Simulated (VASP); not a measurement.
# Al3GeN4 (Pm) in VASP: notebook

Runs on Al3GeN4. Level: PBEsol. Tasks: single point, relaxation of cell and atoms.

All numbers are computed with VASP 6.6.1; they aren't measurements. Logs are shortened: lines on timing, memory, paths and dates and some standing lists are left out, and cuts for length are marked.

## (1) The cell of the first run

It takes space group Pm (No. 6, monoclinic). The conventional cell has a = 5.197 Å, b = 3.109 Å, c = 5.477 Å, α = 90.00°, β = 92.69°, γ = 90.00°. Within 2.5 Å of Al (site symmetry m) lie 4 N at 1.87 to 1.91 Å. Within 2.5 Å of Al (site symmetry m) lie 4 N at 1.89 to 1.94 Å. Within 2.5 Å of Al (site symmetry m) lie 4 N at 1.88 to 1.93 Å. Ge (site symmetry m) has 4 N at 1.97 to 2.12 Å within 2.6 Å. N (site symmetry m) has 3 Al at 1.89 to 1.93 Å and 1 Ge at 2.06 Å within 2.5 Å. Within 2.5 Å of N (site symmetry m) lie 4 Al at 1.91 to 1.92 Å. N (site symmetry m) has 2 Al at 1.91 to 1.94 Å and 2 Ge at 1.97 Å within 2.5 Å. Within 2.5 Å of N (site symmetry m) lie 3 Al at 1.87 to 1.88 Å and 1 Ge at 2.12 Å.

## (2) Single point, PBEsol

INCAR reads:

```
SYSTEM = Al3GeN4
PREC     = Accurate       ! precision mode
ENCUT    = 520            ! plane-wave cutoff, eV
EDIFF    = 1E-7           ! SCF threshold, eV
ISMEAR   = 0              ! smearing method
SIGMA    = 0.1            ! smearing width, eV
LREAL    = .FALSE.        ! projectors in reciprocal space
LASPH    = .TRUE.         ! aspherical terms in the spheres
NELM     = 60             ! most SCF steps
ALGO     = Normal         ! electronic algorithm
ISIF     = 2              ! what is computed and relaxed
LWAVE    = .FALSE.        ! write WAVECAR
LCHARG   = .TRUE.         ! write CHGCAR
GGA      = PS             ! functional
LELF     = .TRUE.         ! ELF
LVHAR    = .TRUE.       
NBANDS   = 32             ! bands
```

KPOINTS reads:

```
regular mesh
0
G
  8 12 8
  0 0 0
```

POSCAR reads:

```
Al3GeN4
1.0
    5.1957532574      0.0000000000     -0.1194146660
    0.0000000000      3.1088312854      0.0000000000
   -0.1315694056      0.0000000000      5.4756235944
Al Ge N
3 1 4
Direct
    0.5043943668      0.5000000000      0.1634623721
   -0.0109219669      0.5000000000      0.8517804918
    0.0121301778      0.0000000000      0.3360250086
    0.4836144083      0.0000000000      0.6484019019
    0.0904461554      0.0000000000      0.6838749023
    0.1384138132      0.5000000000      0.1783131909
    0.6158786100      0.5000000000      0.8358767827
    0.6496434355      0.0000000000      0.3022663499
```

Potentials or basis: VASP PAW PBE potentials, release 64 (Al, Ge_d, N).

Run with:

```
$ cat potpaw_PBE.64/Al/POTCAR potpaw_PBE.64/Ge_d/POTCAR potpaw_PBE.64/N/POTCAR > POTCAR
$ mpirun -np 1 vasp_std > vasp.out
```

OUTCAR:

```text
SYSTEM = Al3GeN4
   PREC = Accurate
   ENCUT = 520
   EDIFF = 1E-7
   ISMEAR = 0
   LREAL = .FALSE.
   LASPH = .TRUE.
   NELM = 60
   ISIF = 2
   GGA = PS

 ion  position               nearest neighbor table
   1  0.504  0.500  0.163-   8 1.87   8 1.87   6 1.91   7 1.91   4 3.08   4 3.08   2 3.11   2 3.11
                             3 3.17   3 3.17   3 3.18   3 3.18
   2  0.989  0.500  0.852-   5 1.89   5 1.89   6 1.92   7 1.94   3 3.07   3 3.07   1 3.11   1 3.11
                             3 3.23   3 3.23
   3  0.012  0.000  0.336-   8 1.88   6 1.91   6 1.91   5 1.93   4 2.92   2 3.07   2 3.07   1 3.17
                             1 3.17   1 3.18   1 3.18   2 3.23   2 3.23
   4  0.484  0.000  0.648-   7 1.97   7 1.97   5 2.06   8 2.12   3 2.92   1 3.08   1 3.08
   5  0.090  0.000  0.684-   2 1.89   2 1.89   3 1.93   4 2.06
   6  0.138  0.500  0.178-   1 1.91   3 1.91   3 1.91   2 1.92
   7  0.616  0.500  0.836-   1 1.91   2 1.94   4 1.97   4 1.97
   8  0.650  0.000  0.302-   1 1.87   1 1.87   3 1.88   4 2.12

  LATTYP: Found a simple monoclinic cell.
 ALAT       =     5.1971253376
 B/A-ratio  =     0.5981828575
 C/A-ratio  =     1.0538910838
 COS(beta)  =    -0.0469853606

  Lattice vectors:

 A1 = (   5.1957532574,   0.0000000000,  -0.1194146660)
 A2 = (   0.0000000000,   3.1088312854,   0.0000000000)
 A3 = (  -0.1315694056,   0.0000000000,   5.4756235944)

Analysis of symmetry for initial positions (statically):
=====================================================================
 Subroutine PRICEL returns:
 Original cell was already a primitive cell.

 Routine SETGRP: Setting up the symmetry group for a
 simple monoclinic supercell.

 Subroutine GETGRP returns: Found  2 space group operations
 (whereof  2 operations were pure point group operations)
 out of a pool of  4 trial point group operations.

The static configuration has the point symmetry C_1h.

Analysis of symmetry for dynamics (positions and initial velocities):
=====================================================================
 Subroutine PRICEL returns:
 Original cell was already a primitive cell.

 Routine SETGRP: Setting up the symmetry group for a
 simple monoclinic supercell.

 Subroutine GETGRP returns: Found  2 space group operations
 (whereof  2 operations were pure point group operations)
 out of a pool of  4 trial point group operations.

The dynamic configuration has the point symmetry C_1h.

 Subroutine INISYM returns: Found  2 space group operations
 (whereof  2 operations are pure point group operations),
 and found     1 'primitive' translations

----------------------------------------------------------------------------------------

                                     Primitive cell

  volume of cell :      88.3974

  direct lattice vectors                    reciprocal lattice vectors
     5.195753257  0.000000000 -0.119414666     0.192571221  0.000000000  0.004627141
     0.000000000  3.108831285  0.000000000     0.000000000  0.321664287  0.000000000
    -0.131569406  0.000000000  5.475623594     0.004199673  0.000000000  0.182728511

  length of vectors
     5.197125338  3.108831285  5.477204055     0.192626804  0.321664287  0.182776766

  position of ions in fractional coordinates (direct lattice)
     0.504394367  0.500000000  0.163462372
     0.989078033  0.500000000  0.851780492
     0.012130178  0.000000000  0.336025009
     0.483614408  0.000000000  0.648401902
     0.090446155  0.000000000  0.683874902
     0.138413813  0.500000000  0.178313191
     0.615878610  0.500000000  0.835876783
     0.649643436  0.000000000  0.302266350

  ion indices of the primitive-cell ions
   primitive index   ion index
                 1           1
                 2           2
                 3           3
                 4           4
                 5           5
                 6           6
                 7           7
                 8           8

----------------------------------------------------------------------------------------

 KPOINTS: regular mesh

Automatic generation of k-mesh.
 Grid dimensions read from file:
 generate k-points for:    8   12    8

 Generating k-lattice:

  Cartesian coordinates                     Fractional coordinates (reciprocal lattice)
     0.024071403  0.000000000  0.000578393     0.125000000  0.000000000  0.000000000
     0.000000000  0.026805357  0.000000000     0.000000000  0.083333333  0.000000000
     0.000524959  0.000000000  0.022841064     0.000000000  0.000000000  0.125000000

  Length of vectors
     0.024078350  0.026805357  0.022847096

  Shift w.r.t. Gamma in fractional coordinates (k-lattice)
     0.000000000  0.000000000  0.000000000

 Subroutine IBZKPT returns following result:
 ===========================================

 Found    238 irreducible k-points:

 Following reciprocal coordinates:
            Coordinates               Weight
  0.000000  0.000000  0.000000      1.000000
  0.125000  0.000000 -0.000000      2.000000
  0.250000  0.000000 -0.000000      2.000000
  0.375000  0.000000 -0.000000      2.000000
  0.500000  0.000000 -0.000000      1.000000
  0.000000  0.083333  0.000000      2.000000
[... 16 lines left out ...]
  0.250000  0.333333 -0.000000      4.000000
  0.375000  0.333333 -0.000000      4.000000
 [... further k-points ...]
   k-points           NKPTS =    238   k-points in BZ     NKDIM =    238   number of bands    NBANDS=     32
   number of dos      NEDOS =    301   number of ions     NIONS =      8
   total plane-waves  NPLWV =  40320
   dimension x,y,z NGX =    40 NGY =   24 NGZ =   42
   dimension x,y,z NGXF=    80 NGYF=   48 NGZF=   84
   ions per type =               3   1   4
   NGX,Y,Z   is equivalent  to a cutoff of  12.80, 12.83, 12.75 a.u.
   NGXF,Y,Z  is equivalent  to a cutoff of  25.59, 25.67, 25.50 a.u.
 SYSTEM =  Al3GeN4
   PREC   = accura    normal or accurate (medium, high low for compatibility)
   ISTART =      0    job   : 0-new  1-cont  2-samecut
   ICHARG =      2    charge: 1-file 2-atom 10-const
   ISPIN  =      1    spin polarized calculation?
   LNONCOLLINEAR =      F non collinear calculations
   LSORBIT =      F    spin-orbit coupling
   LASPH  =      T    aspherical Exc in radial PAW
   ENCUT  =  520.0 eV  38.22 Ry    6.18 a.u.   9.66  5.78 10.18*2*pi/ulx,y,z
   NELM   =     60;   NELMIN=  2; NELMDL= -5     # of ELM steps
   EDIFF  = 0.1E-06   stopping-criterion for ELM
   LREAL  =      F    real-space projection
   EDIFFG = 0.1E-05   stopping-criterion for IOM
   NSW    =      0    number of steps for IOM
   IBRION =     -1    ionic relax: 0-MD 1-quasi-New 2-CG
   NFREE  =      0    steps in history (QN), initial steepest desc. (CG)
   ISIF   =      2    stress and relaxation
   ISYM   =      2    0-nonsym 1-usesym 2-fastsym
   POTIM  = 0.5000    time-step for ionic-motion
   TEBEG  =    0.0;   TEEND  =   0.0 temperature during run
   PSTRESS=    0.0 pullay stress
   NELECT =      43.0000    total number of electrons
   NUPDOWN=      -1.0000    fix difference up-down
   EMIN   =  10.00;   EMAX   =-10.00  energy-range for DOS
   EFERMI =   0.00;   METHOD = LEGACY
   ISMEAR =     0;   SIGMA  =   0.10  broadening in eV -4-tet -1-fermi 0-gaus
   EFERMI_NEDOS =   21; number of points for ismear=-14 and -15
   IALGO  =     38    algorithm
   IMIX   =      4    mixing-type and parameters
     AMIX     =   0.40;   BMIX     =  1.00
     AMIX_MAG =   1.60;   BMIX_MAG =  1.00
  volume/ion in A,a.u.               =      11.05        74.57
  Fermi-wavevector in a.u.,A,eV,Ry     =   1.287512  2.433044 22.554194  1.657686
  Thomas-Fermi vector in A             =   2.419522
   LORBIT       =      0    0 simple, 1 ext, 2 COOP (PROOUT), +10 PAW based schemes
   GGA     = PS    functional components
   LHFCALC =     F    Hartree Fock is set to
   AEXX    =    0.0000 exact exchange contribution
   IVDW    =     0    specifies the selected vdW correction
   LEPSILON=     F    determine dielectric tensor
   LRPA    =     F    only Hartree local field effects (RPA)
 non-spin polarized calculation
 Gauss-broadening in eV      SIGMA  =   0.10
  energy-cutoff  :      520.00
  volume of cell :       88.40
 maximum number of plane-waves:      2404
   NGX = 19   NGY = 11   NGZ = 21

 number of electron      42.9999996 magnetization

 Free energy of the ion-electron system (eV)
  ---------------------------------------------------
  ext. energy  EPLUGINS =         0.00000000
  ---------------------------------------------------
  free energy    TOTEN  =       -59.03466617 eV

  energy without entropy =      -59.02254955  energy(sigma->0) =      -59.02860786

 E-fermi :   9.0652     XC(G=0): -11.2519

 val. band max:        9.0632748177   @ k =   0.5000   0.2500   0.2500
 cond. band min:       9.0664087014   @ k =  -0.3750   0.3333   0.2500
 fundamental gap:      0.0031338837
 Fermi energy:         9.0652006693

 k-point     1 :       0.0000    0.0000    0.0000
  band No.  band energies     occupation
      1     -17.3405      2.00000
      2     -17.2752      2.00000
      3     -17.2683      2.00000
      4     -17.2503      2.00000
      5     -17.2321      2.00000
      6      -9.8036      2.00000
[... 24 lines left out ...]
     31      16.8403      0.00000
     32      16.8611      0.00000

 k-point     2 :       0.1250    0.0000   -0.0000
  band No.  band energies     occupation
      1     -17.3404      2.00000
      2     -17.2751      2.00000
      3     -17.2684      2.00000
      4     -17.2503      2.00000
      5     -17.2321      2.00000
      6      -9.7518      2.00000
[... 24 lines left out ...]
     31      16.6043      0.00000
     32      16.9361      0.00000
[... 733 lines left out ...]
     31      16.2771      0.00000
     32      16.7516      0.00000

 k-point    24 :       0.3750    0.3333   -0.0000
  band No.  band energies     occupation
      1     -17.3268      2.00000
      2     -17.2829      2.00000
      3     -17.2689      2.00000
      4     -17.2523      2.00000
      5     -17.2245      2.00000
      6      -8.3584      2.00000
[... 24 lines left out ...]
     31      16.3502      0.00000
     32      16.9108      0.00000

 [... further k-points ...]

------------------------ aborting loop because EDIFF is reached ----------------------------------------

  FORCE on cell =-STRESS in cart. coord.  units (eV):
  Direction    XX          YY          ZZ          XY          YZ          ZX
  --------------------------------------------------------------------------------------
  -------------------------------------------------------------------------------------
  Total       -0.0454127     -0.0202946     -0.0276695      0.0000000      0.0000000     -0.0133047
  in kB       -0.8230918     -0.3678342     -0.5015023      0.0000000      0.0000000     -0.2411439
  external PRESSURE =      -0.5641428 kB  Pullay stress =       0.0000000 kB

 VOLUME and BASIS-vectors are now :
 -----------------------------------------------------------------------------
  energy-cutoff  :      520.00
  volume of cell :       88.40
      direct lattice vectors                 reciprocal lattice vectors
     5.195753257  0.000000000 -0.119414666     0.192571221  0.000000000  0.004627141
     0.000000000  3.108831285  0.000000000     0.000000000  0.321664287  0.000000000
    -0.131569406  0.000000000  5.475623594     0.004199673  0.000000000  0.182728511

 POSITION                                       TOTAL-FORCE (eV/Angst)
 -----------------------------------------------------------------------------------
      2.59920      1.55442      0.83483         0.006593      0.000000     -0.006059
      5.02694      1.55442      4.54592        -0.011644      0.000000      0.010808
      0.01881      0.00000      1.83850        -0.004963      0.000000      0.001200
      2.42743      0.00000      3.49265         0.004777      0.000000      0.013219
      0.37996      0.00000      3.73384         0.004922      0.000000     -0.006201
      0.69570      1.55442      0.95985         0.001591      0.000000     -0.003809
      3.08998      1.55442      4.50340         0.000172      0.000000     -0.000352
      3.33562      0.00000      1.57752        -0.001450      0.000000     -0.008806
 -----------------------------------------------------------------------------------
    total drift:                                0.000410      0.000000      0.000003

  FREE ENERGIE OF THE ION-ELECTRON SYSTEM (eV)
  ---------------------------------------------------
  free  energy   TOTEN  =       -59.0346661720 eV

  energy  without entropy=      -59.0225495506  energy(sigma->0) =      -59.02860786
```

Run time: 7.9 min. Hardware: 1 thread of Intel Xeon Platinum 8259CL at 2.50GHz (Skylake/Cascade Lake), shared host; peak memory 0.62 GiB.

What came out:

* Free energy: -59.0347 eV
* Pressure: -0.1 GPa
* Largest force: 0.016 eV/Å
* Band gap on the k mesh: zero (an odd number of electrons rules out a gap without spin polarisation)

Forces on the atoms (eV/Å):
```
Al   0.007  0.000 -0.006
Al  -0.012  0.000  0.011
Al  -0.005  0.000  0.001
Ge   0.005  0.000  0.013
N    0.005  0.000 -0.006
N    0.002  0.000 -0.004
N    0.000  0.000  0.000
N   -0.001  0.000 -0.009
```

Levels at points of the mesh, in eV from the Fermi level:
```
           k point  band 19  band 20  band 21  band 22  band 23  band 24
(0.00, 0.00, 0.00)    -3.78    -3.66    -3.56    -1.45     1.03     1.56
(0.50, 0.00, 0.00)    -4.03    -3.92    -3.85    -0.42     0.63     2.08
(0.00, 0.50, 0.00)    -5.35    -5.17    -4.91     0.89     1.36     2.28
(0.50, 0.50, 0.00)    -4.88    -4.68    -4.42     0.33     1.74     2.14
(0.00, 0.00, 0.50)    -4.01    -3.98    -3.76     0.26     1.23     2.94
(0.50, 0.00, 0.50)    -4.42    -4.35    -4.25     0.42     1.42     2.81
(0.00, 0.50, 0.50)    -5.46    -4.34    -4.08    -0.17     0.99     1.68
(0.50, 0.50, 0.50)    -4.88    -4.76    -4.71    -0.95     0.29     1.15
```

Caveat: the PAW data sets were made with another functional, which shifts forces and pressure a little.

## (3) Relaxation of cell and atoms, PBEsol

INCAR reads:

```
SYSTEM = Al3GeN4
PREC = Accurate
ENCUT = 600
EDIFF = 1E-7
ISMEAR = 0
SIGMA = 0.1
LREAL = .False.
LASPH = .True.
NELM = 100
ALGO = Fast
ISIF = 3
LWAVE = .False.
LCHARG = .False.
GGA = PS
IBRION = 2
NSW = 80
EDIFFG = -0.01
```

KPOINTS reads:

```
Automatic mesh
0
Gamma
  8 12 8
  0 0 0
```

POSCAR reads:

```
Al3GeN4
1.0
    5.1964405790      0.0000000000     -0.1197321264
    0.0000000000      3.1135303335      0.0000000000
   -0.1320840093      0.0000000000      5.4685471617
Al Ge N
3 1 4
Direct
    0.5048212280      0.5000000000      0.1626679789
   -0.0113777818      0.5000000000      0.8525496138
    0.0124943074      0.0000000000      0.3363683687
    0.4833583968      0.0000000000      0.6480264693
    0.0898996626      0.0000000000      0.6847783630
    0.1390206144      0.5000000000      0.1795388726
    0.6154331853      0.5000000000      0.8343075455
    0.6499493874      0.0000000000      0.3017637882
```

Potentials or basis: VASP PAW PBE potentials, release 64 (Al, Ge_d, N).

Run with:

```
$ cat potpaw_PBE.64/Al/POTCAR potpaw_PBE.64/Ge_d/POTCAR potpaw_PBE.64/N/POTCAR > POTCAR
$ mpirun -np 1 vasp_std > vasp.out
```

Run time: 53 min. Hardware: 1 thread of Oxide Virtual Turin-like, shared host; peak memory 0.67 GiB.

It converged, with:

```
Free energy                           : -59.0417 eV
Relaxed volume                        : 11.04 Å³/atom
Relaxed cell                          : a = 5.196 Å, b = 3.107 Å, c = 5.475 Å, α = 90.00°, β = 92.74°, γ = 90.00°
Space group after relaxing (to 0.1 Å) : Pm (No. 6)
Energy gained by relaxing             : 0.1 meV/atom
Ionic steps                           : 6
Pressure after relaxing               : 0.0 GPa
Largest force after relaxing          : 0.009 eV/Å
Band gap on the k mesh                : zero (an odd number of electrons rules out a gap without spin polarisation)
```

Forces on the atoms (eV/Å):
```
Al   0.002  0.000  0.004
Al  -0.002  0.000 -0.006
Al  -0.002  0.000 -0.006
Ge   0.003  0.000  0.004
N    0.000  0.000 -0.004
N    0.005  0.000 -0.004
N    0.001  0.000  0.006
N   -0.007  0.000  0.005
```

Step by step:
| step | energy change (eV) | largest force (eV/Å) | pressure (GPa) | volume (Å³) |
| --- | --- | --- | --- | --- |
| 1 | 0.0000 | 0.0636 | -0.30 | 88.43 |
| 2 | -0.0005 | 0.0298 | 0.22 | 88.16 |
| 3 | -0.0005 | 0.0237 | 0.13 | 88.21 |
| 4 | -0.0007 | 0.0205 | 0.03 | 88.27 |
| 5 | -0.0007 | 0.0282 | -0.03 | 88.29 |
| 6 | -0.0007 | 0.0087 | 0.00 | 88.28 |

Final structure:
```
Al Ge N
1.0
     5.19470    0.00000   -0.12150
     0.00000    3.10692    0.00000
    -0.13380    0.00000    5.47300
Al Ge N
3 1 4
Direct
  0.50449 0.50000 0.16306
  0.98877 0.50000 0.85240
  0.01238 0.00000 0.33653
  0.48314 0.00000 0.64792
  0.09050 0.00000 0.68453
  0.13862 0.50000 0.17875
  0.61556 0.50000 0.83525
  0.65013 0.00000 0.30157
```

Levels at points of the mesh, in eV from the Fermi level:
| k point | band 17 | band 18 | band 19 | band 20 | band 21 | band 22 | band 23 | band 24 | band 25 | band 26 |
| --- | --- | --- | --- | --- | --- | --- | --- | --- | --- | --- |
| (0.00, 0.00, 0.00) | -4.26 | -4.13 | -3.77 | -3.65 | -3.54 | -1.44 | 1.03 | 1.58 | 2.52 | 3.65 |
| (0.50, 0.00, 0.00) | -4.70 | -4.07 | -4.01 | -3.90 | -3.84 | -0.42 | 0.65 | 2.10 | 2.51 | 3.92 |
| (0.00, 0.50, 0.00) | -6.56 | -5.71 | -5.34 | -5.17 | -4.89 | 0.89 | 1.37 | 2.31 | 3.69 | 4.18 |
| (0.50, 0.50, 0.00) | -6.18 | -4.96 | -4.87 | -4.67 | -4.41 | 0.34 | 1.75 | 2.15 | 2.96 | 3.09 |
| (0.00, 0.00, 0.50) | -4.80 | -4.16 | -4.00 | -3.97 | -3.74 | 0.26 | 1.24 | 2.96 | 3.33 | 3.88 |
| (0.50, 0.00, 0.50) | -5.04 | -4.97 | -4.40 | -4.34 | -4.24 | 0.42 | 1.44 | 2.82 | 3.12 | 3.39 |
| (0.00, 0.50, 0.50) | -5.84 | -5.60 | -5.46 | -4.34 | -4.07 | -0.16 | 1.01 | 1.68 | 2.39 | 2.90 |
| (0.50, 0.50, 0.50) | -5.15 | -4.89 | -4.87 | -4.75 | -4.69 | -0.96 | 0.30 | 1.17 | 1.77 | 2.94 |

Caveat: the PAW data sets were made with another functional, which shifts forces and pressure a little.
